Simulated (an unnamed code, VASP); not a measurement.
# Al2O3 (amorphous Al2O3) in two plane-wave programs

One calculation is typed for both programs; each brings its own data sets. How far apart do they land? The cell is taken from a series of runs on this material, whose earlier steps may have relaxed, scaled, displaced or heated it; both programs get it as it stands.

Method: plane waves, with VASP 6.6.1 beside it; PBE, in the unnamed code.

## (1) Set-up

The cell holds 155 atoms: 62 Al and 93 O. Its edges and angles: a = 12.259 Å, b = 12.259 Å, c = 12.259 Å, α = 90.0°, β = 90.0°, γ = 90.0°. As first built, before any earlier steps moved the atoms or strained the cell (in the runner's words): 155 atoms (62 Al, 93 O) placed at random at 2.85 g/cm^3, melted at 5000 K for 10 ps at fixed volume with the Morse and Coulomb pair potential with partial charges (Pedone, Malavasi, Menziani, Cormack and Segre, J. Phys. Chem. B 110, 11780 (2006)). Quenched from 5000 K to 300 K at 20 K/ps and fixed volume, held 5 ps, then minimised at fixed cell.

## (2) the unnamed code: single point, PBE

The unnamed code runs on its default PAW (the set named soft_2) files.

With cell and atoms fixed, the geometry can't cause a difference; cores, projectors, grids and the points listed under the comparison can.

Contents of input.yaml:

```yaml
crystal:
  lattice:
    - [12.2588, 0.0, 0.0]
    - [0.0, 12.2588, 0.0]
    - [0.0, 0.0, 12.2588]
  atoms:
    - { symbol: Al, position: [0.92874, 0.99827, 0.36978] }
    - { symbol: Al, position: [0.40254, 0.78038, 0.89873] }
    - { symbol: Al, position: [0.02193, 0.52934, 0.2425] }
    - { symbol: Al, position: [0.87231, 0.35063, 0.6496] }
    - { symbol: Al, position: [0.23769, 0.62853, 0.01955] }
    - { symbol: Al, position: [0.06271, 0.3249, 0.38705] }
    - { symbol: Al, position: [0.94039, 0.19056, 0.17963] }
    - { symbol: Al, position: [0.88429, 0.82727, 0.57786] }
    - { symbol: Al, position: [0.73286, 0.60156, 0.96865] }
    - { symbol: Al, position: [0.8419, 0.59958, 0.77055] }
    - { symbol: Al, position: [0.51218, 0.05998, 0.7122] }
    - { symbol: Al, position: [0.98772, 0.5834, 0.98894] }
    - { symbol: Al, position: [0.81131, 0.60673, 0.20535] }
    - { symbol: Al, position: [0.08584, 0.24068, 0.64348] }
    - { symbol: Al, position: [0.36644, 0.55913, 0.37843] }
    - { symbol: Al, position: [0.14004, 0.09801, 0.22161] }
    - { symbol: Al, position: [0.07094, 0.46531, 0.78291] }
    - { symbol: Al, position: [0.32495, 0.21405, 0.66069] }
    - { symbol: Al, position: [0.90164, 0.09557, 0.93477] }
    - { symbol: Al, position: [0.29996, 0.99379, 0.56938] }
    - { symbol: Al, position: [0.63994, 0.42948, 0.17104] }
    - { symbol: Al, position: [0.8752, 0.50533, 0.45449] }
    - { symbol: Al, position: [0.7892, 0.02327, 0.17674] }
    - { symbol: Al, position: [0.51577, 0.33657, 0.65386] }
    - { symbol: Al, position: [0.4093, 0.75048, 0.19892] }
    - { symbol: Al, position: [0.67829, 0.20154, 0.24315] }
    - { symbol: Al, position: [0.13354, 0.84966, 0.70202] }
    - { symbol: Al, position: [0.52836, 0.97862, 0.20156] }
    - { symbol: Al, position: [0.2418, 0.36992, 0.21081] }
    - { symbol: Al, position: [0.26472, 0.61533, 0.77805] }
[... 119 atom lines left out ...]
    - { symbol: O, position: [0.21112, 0.04611, 0.10455] }
    - { symbol: O, position: [0.43224, 0.78979, 0.761] }
    - { symbol: O, position: [0.41788, 0.35914, 0.89511] }
    - { symbol: O, position: [0.88167, 0.07425, 0.07739] }
    - { symbol: O, position: [0.82816, 0.95488, 0.63335] }
    - { symbol: O, position: [0.66072, 0.07579, 0.75014] }
kpoints:
  mp_grid: { grid: [1, 1, 1] }
hamiltonian:
  xc: pbe
scf:
  occupations: { method: gaussian, width: 0.05 }
output:
  forces: true
  stress: true
  populations: true
  dos:
    method: { smearing: { sigma: 0.1 } }
    de: 0.1
    projected: { site_lists: { Al: [Al], O: [O] } }
  eigenvalues: true
  write_density: true
  write_potential: true
  volumetric_format: npy
```

Command:

```
> dft run input.yaml --threads 4 --pin off --max-ram 8192MiB --backend cpu --events-out ev --progress --plain --runs-dir out
```

Numbers of over 12 decimals in the logs are rounded to 6 here.

Log:

```text
Engine: dft, aarch64-unknown-linux-gnu
Pseudopotentials: kind: paw
Pseudopotential: Al, paw, valence charge 3, recommended cutoff 420 eV (normal), Al.paw
Pseudopotential: O, paw, valence charge 6, recommended cutoff 420 eV (normal), O.paw
Functional definition: PBE
  parameter kappa = 0.804
  parameter beta = 0.066725
  exchange = pbe_x(kappa = kappa, mu = beta*pi^2/3)
  correlation = pbe_c(beta = beta)
Crystal: 155 atoms, lattice volume = 1842.230 Å³
Basis set: ecut = 420 eV, 36041 PW (Γ), exchange–correlation on 180×180×180 points (8 copies of the dense FFT grid, shifted against one another)
Bands: 527, of which v1, the nominal top of the filled ones, is band 372 counted from 1 (371 counted from 0)
Symmetry: 1 space group operations
Space group: P1 (ITA 1), of the structure as read, at distance tolerance 1.2e-4 Å
k-points: 1
Non-local potential: Al, projectors of the file, l = 0: 2, l = 1: 2, l = 2: 1
Non-local potential: O, projectors of the file, l = 0: 2, l = 1: 2, l = 2: 1
PAW form: soft (Blöchl's): semilocal exchange-correlation on the pseudo side does not see the compensation charge
PAW one-centre angular grid: Al, 110 points (default); XC on 64 Gauss nodes
PAW one-centre angular grid: O, 110 points (default); XC on 64 Gauss nodes
Initial density: superposition of atomic densities (neutral atoms: chi_scale 0, normalization atom), corrected by the library's trained network
Initial wavefunctions: pseudopotential atomic-orbital guess
Functional: x = pbe(κ = 0.804, μ = 0.219515), c = pbe(β = 0.066725)
SCF iter   1: F=—  HF=-86308.933605 eV  |F-HF|=—  |Δ(HF+E_count)|=         —  Δρ=2.32e-3  dr2=1.24e-1  ethr=1.77e-3  ⟨swp⟩=6.0  Hψ=2365  notcnv=0  defer=68
preconditioner: auto → Resta (q_TF=auto, 2.346 Å⁻¹)  ε∞=3.4  [insulator: Δε(μ)=3.186 eV  Ē_g=15.364 eV  σ=0.050 eV  W_gap=1.00  n_scr=388 (ndim 8)  ℏωp=23.6 eV  f_vac=0.077  D(μ)=0.00/eV (n_scr^D=0)  ε∞_Penn≈3.4]
SCF iter   2: F=—  HF=-86308.921330 eV  |F-HF|=—  |Δ(HF+E_count)|=   1.23e-2  Δρ=1.26e-3  dr2=2.88e-2  ethr=1.67e-5  ⟨swp⟩=2.0  Hψ=981  notcnv=0  defer=142
SCF iter   3: F=—  HF=-86308.927346 eV  |F-HF|=—  |Δ(HF+E_count)|=   6.02e-3  Δρ=5.31e-4  dr2=7.94e-3  ethr=3.88e-6  ⟨swp⟩=2.0  Hψ=672  notcnv=0  defer=142
SCF iter   4: F=—  HF=-86308.928540 eV  |F-HF|=—  |Δ(HF+E_count)|=   1.19e-3  Δρ=1.49e-4  dr2=4.59e-4  ethr=1.07e-6  ⟨swp⟩=2.0  Hψ=670  notcnv=0  defer=142
SCF iter   5: F=—  HF=-86308.928616 eV  |F-HF|=—  |Δ(HF+E_count)|=   7.62e-5  Δρ=1.03e-4  dr2=1.63e-4  ethr=6.17e-8  ⟨swp⟩=2.0  Hψ=674  notcnv=0  defer=142
SCF iter   6: F=—  HF=-86308.928606 eV  |F-HF|=—  |Δ(HF+E_count)|=   9.64e-6  Δρ=2.70e-5  dr2=1.48e-5  ethr=2.19e-8  ⟨swp⟩=2.0  Hψ=674  notcnv=0  defer=142
SCF iter   7: F=—  HF=-86308.933180 eV  |F-HF|=—  |Δ(HF+E_count)|=   4.57e-3  Δρ=1.04e-5  dr2=2.13e-6  ethr=1.99e-9  ⟨swp⟩=2.0  Hψ=751  notcnv=0  defer=142
SCF iter   8: F=—  HF=-86308.933181 eV  |F-HF|=—  |Δ(HF+E_count)|=   9.00e-7  Δρ=7.42e-6  dr2=8.71e-7  ethr=2.86e-10  ⟨swp⟩=2.0  Hψ=744  notcnv=0  defer=142
SCF iter   9: F=-86308.933181 eV  HF=-86308.933181 eV  |F-HF|=1.89e-8  |Δ(HF+E_count)|=   1.34e-7  Δρ=1.77e-6  dr2=5.55e-8  ethr=1.34e-11  ⟨swp⟩=20.0  Hψ=4851  notcnv=0
SCF 1 converged in 9 iterations: F = -86308.933181 eV  dr2 = 5.55e-8
  greatest PAW one-centre occupation: 0.864 electrons in one spin orbital (limit 2), on the O atom at site 119 (counted from 0), in its partial waves of l = 0
[...]
-0.522494       0.713782      -0.774750
  P = ⅓ Tr σ = -0.8322 GPa (-8.322 kbar)
--- Band table (eV) ---
  k-point 0: bands = [... 368 lower, 4.1058, 4.2270, 4.3154, 4.6336, 7.7642, 9.1307, 9.2494, 9.3623, ... 151 higher]
--- Löwdin populations: 155 sites ---
  site symbol       q [e]
     0     Al      1.6150
     1     Al      1.6612
     2     Al      1.6397
     3     Al      1.6276
     4     Al      1.6370
     5     Al      1.6368
     6     Al      1.6896
     7     Al      1.6538
     8     Al      1.6375
     9     Al      1.6393
    10     Al      1.6579
    11     Al      1.6322
    12     Al      1.6058
    13     Al      1.6448
    14     Al      1.5988
    15     Al      1.6271
    16     Al      1.6586
    17     Al      1.6320
    18     Al      1.6136
    19     Al      1.6030
    20     Al      1.6444
    21     Al      1.6604
    22     Al      1.5965
    23     Al      1.6377
[...]
147      O      6.8580
   148      O      6.8786
   149      O      6.8368
   150      O      6.8686
   151      O      6.8608
   152      O      6.8318
   153      O      6.8286
   154      O      6.8356
  spilling = 0.008460 (of n_electrons = 744.000000)
```

Run time: 45 s. Hardware: 4 threads of Arm Neoverse V2, shared host; peak memory 2.7 GiB.

In the SCF lines HF is the Harris–Foulkes energy and dr2 the Hartree energy of the density residual, in eV; the loop may stop once dr2 is under the threshold and the program's other checks hold. Hψ counts applications of the Hamiltonian.

## (3) VASP: single point, PBE

The same cell, functional, mesh and smearing now go to VASP, with its own data sets.

Lines of VASP's logs that name or quote its potential files are left out.

Contents of INCAR:

```
SYSTEM = Al2O3
PREC = Accurate
ENCUT = 600
EDIFF = 1E-06
NELM = 120
ISMEAR = 0
SIGMA = 0.05
LREAL = Auto
ALGO = Normal
GGA = PE
NBANDS = 480
LORBIT = 11
LWAVE = .FALSE.
LCHARG = .FALSE.
ISIF = 2
LASPH = .TRUE.
GGA_COMPAT = .FALSE.
EFERMI = MIDGAP
```

Contents of POSCAR:

```
Al2O3
1.0
   12.2588000000      0.0000000000      0.0000000000
    0.0000000000     12.2588000000      0.0000000000
    0.0000000000      0.0000000000     12.2588000000
Al O
62 93
Direct
    0.9287400000      0.9982700000      0.3697800000
    0.4025400000      0.7803800000      0.8987300000
    0.0219300000      0.5293400000      0.2425000000
    0.8723100000      0.3506300000      0.6496000000
    0.2376900000      0.6285300000      0.0195500000
    0.0627100000      0.3249000000      0.3870500000
    0.9403900000      0.1905600000      0.1796300000
    0.8842900000      0.8272700000      0.5778600000
    0.7328600000      0.6015600000      0.9686500000
    0.8419000000      0.5995800000      0.7705500000
    0.5121800000      0.0599800000      0.7122000000
    0.9877200000      0.5834000000      0.9889400000
    0.8113100000      0.6067300000      0.2053500000
    0.0858400000      0.2406800000      0.6434800000
    0.3664400000      0.5591300000      0.3784300000
    0.1400400000      0.0980100000      0.2216100000
    0.0709400000      0.4653100000      0.7829100000
    0.3249500000      0.2140500000      0.6606900000
    0.9016400000      0.0955700000      0.9347700000
    0.2999600000      0.9937900000      0.5693800000
    0.6399400000      0.4294800000      0.1710400000
    0.8752000000      0.5053300000      0.4544900000
    0.7892000000      0.0232700000      0.1767400000
    0.5157700000      0.3365700000      0.6538600000
    0.4093000000      0.7504800000      0.1989200000
    0.6782900000      0.2015400000      0.2431500000
    0.1335400000      0.8496600000      0.7020200000
    0.5283600000      0.9786200000      0.2015600000
    0.2418000000      0.3699200000      0.2108100000
    0.2647200000      0.6153300000      0.7780500000
[... 119 atom lines left out ...]
    0.2111200000      0.0461100000      0.1045500000
    0.4322400000      0.7897900000      0.7610000000
    0.4178800000      0.3591400000      0.8951100000
    0.8816700000      0.0742500000      0.0773900000
    0.8281600000      0.9548800000      0.6333500000
    0.6607200000      0.0757900000      0.7501400000
```

Contents of KPOINTS:

```
Automatic mesh
0
Gamma
1 1 1
0 0 0
```

The projector-augmented-wave data sets are Al and O (PBE family, release 64).

Command:

```
> export OMP_NUM_THREADS=3
> mpirun -np 1 vasp_gam
```

Log:

```text
[banner, memory and clock lines left out]
running    1 mpi-ranks, on    1 nodes
[...]
Offloading initialized ...    1 GPUs detected
[...]
LDA part: xc-table for (Slater+PW92), standard interpolation
 POSCAR, INCAR and KPOINTS ok, starting setup
[...]
entering main loop
       N       E                     dE             d eps       ncg     rms          rms(c)
DAV:   1     0.681246796318E+04    0.68125E+04   -0.46640E+05   976   0.170E+03
DAV:   2    -0.663729542590E+03   -0.74762E+04   -0.72117E+04  1192   0.376E+02
DAV:   3    -0.129295758985E+04   -0.62923E+03   -0.62462E+03  1128   0.114E+02
DAV:   4    -0.130593151820E+04   -0.12974E+02   -0.12919E+02  1128   0.178E+01
[...]
DAV:  18    -0.113977814887E+04    0.16659E-06   -0.22712E-05  1104   0.845E-03    0.116E-02
DAV:  19    -0.113977814746E+04    0.14183E-05   -0.98423E-06  1032   0.676E-03    0.678E-03
DAV:  20    -0.113977814750E+04   -0.39054E-07   -0.50316E-06  1096   0.420E-03
   1 F= -.11397781E+04 E0= -.11397781E+04  d E =0.000000E+00
```

Hardware: 1 × NVIDIA H100 80GB HBM3 (shared with other runs) with 1 MPI rank × 3 threads of AMD EPYC 7R13 (Zen 3), shared host.

Parts of OUTCAR (step 3):

```text
  FREE ENERGIE OF THE ION-ELECTRON SYSTEM (eV)
  ---------------------------------------------------
  free  energy   TOTEN  =     -1139.7781474950 eV

  energy  without entropy=    -1139.7781474950  energy(sigma->0) =    -1139.77814750

[... 1 further part left out ...]
```

The run ends at a pressure of -1.14 GPa, with forces up to 0.071 eV/Å.

## (4) Comparison

Known differences besides the potentials themselves: the cutoff is 420 eV in the unnamed code and 600 eV in VASP (PREC = Accurate, projectors in real space). Total energies have different zeros and are not compared.

The two programs side by side:

```csv
quantity,unnamed code,VASP,difference
pressure (GPa),-0.83,-1.14,+0.31
gap on the k mesh (eV),3.131,3.118,+0.012
```

The largest component of a force difference here is 40 meV/Å. A gap on the mesh is an upper bound, since the band edges may lie between its points.

## (5) Outcome

```
difference in gap on the k mesh (single point, PBE) : 0.012 eV
r.m.s. force difference (single point, PBE)         : 9.2 meV/Å
```

What this shows: The r.m.s. force difference is 9.2 meV/Å (single point, PBE), within the 12 meV/Å picked in this series as the mark of a large difference. Such differences can come from data sets, numerical settings and the points named under the comparisons, not from the functional's error against experiment.

[Lines on the potential files, build, host, timing and source positions are cut from VASP's logs without a mark.]

[Logs are printed without paths, hosts, clocks, repeated set-up lines and the standing remarks that a program may print on its own settings, such as how far it seeks lower states.]

[Hosts, paths, dates, database ids (printed as entryN), source tags and the programs' standing remarks are cut or masked in the printed files.]

[VASP runs that did not converge can be left out without a line of their own.]
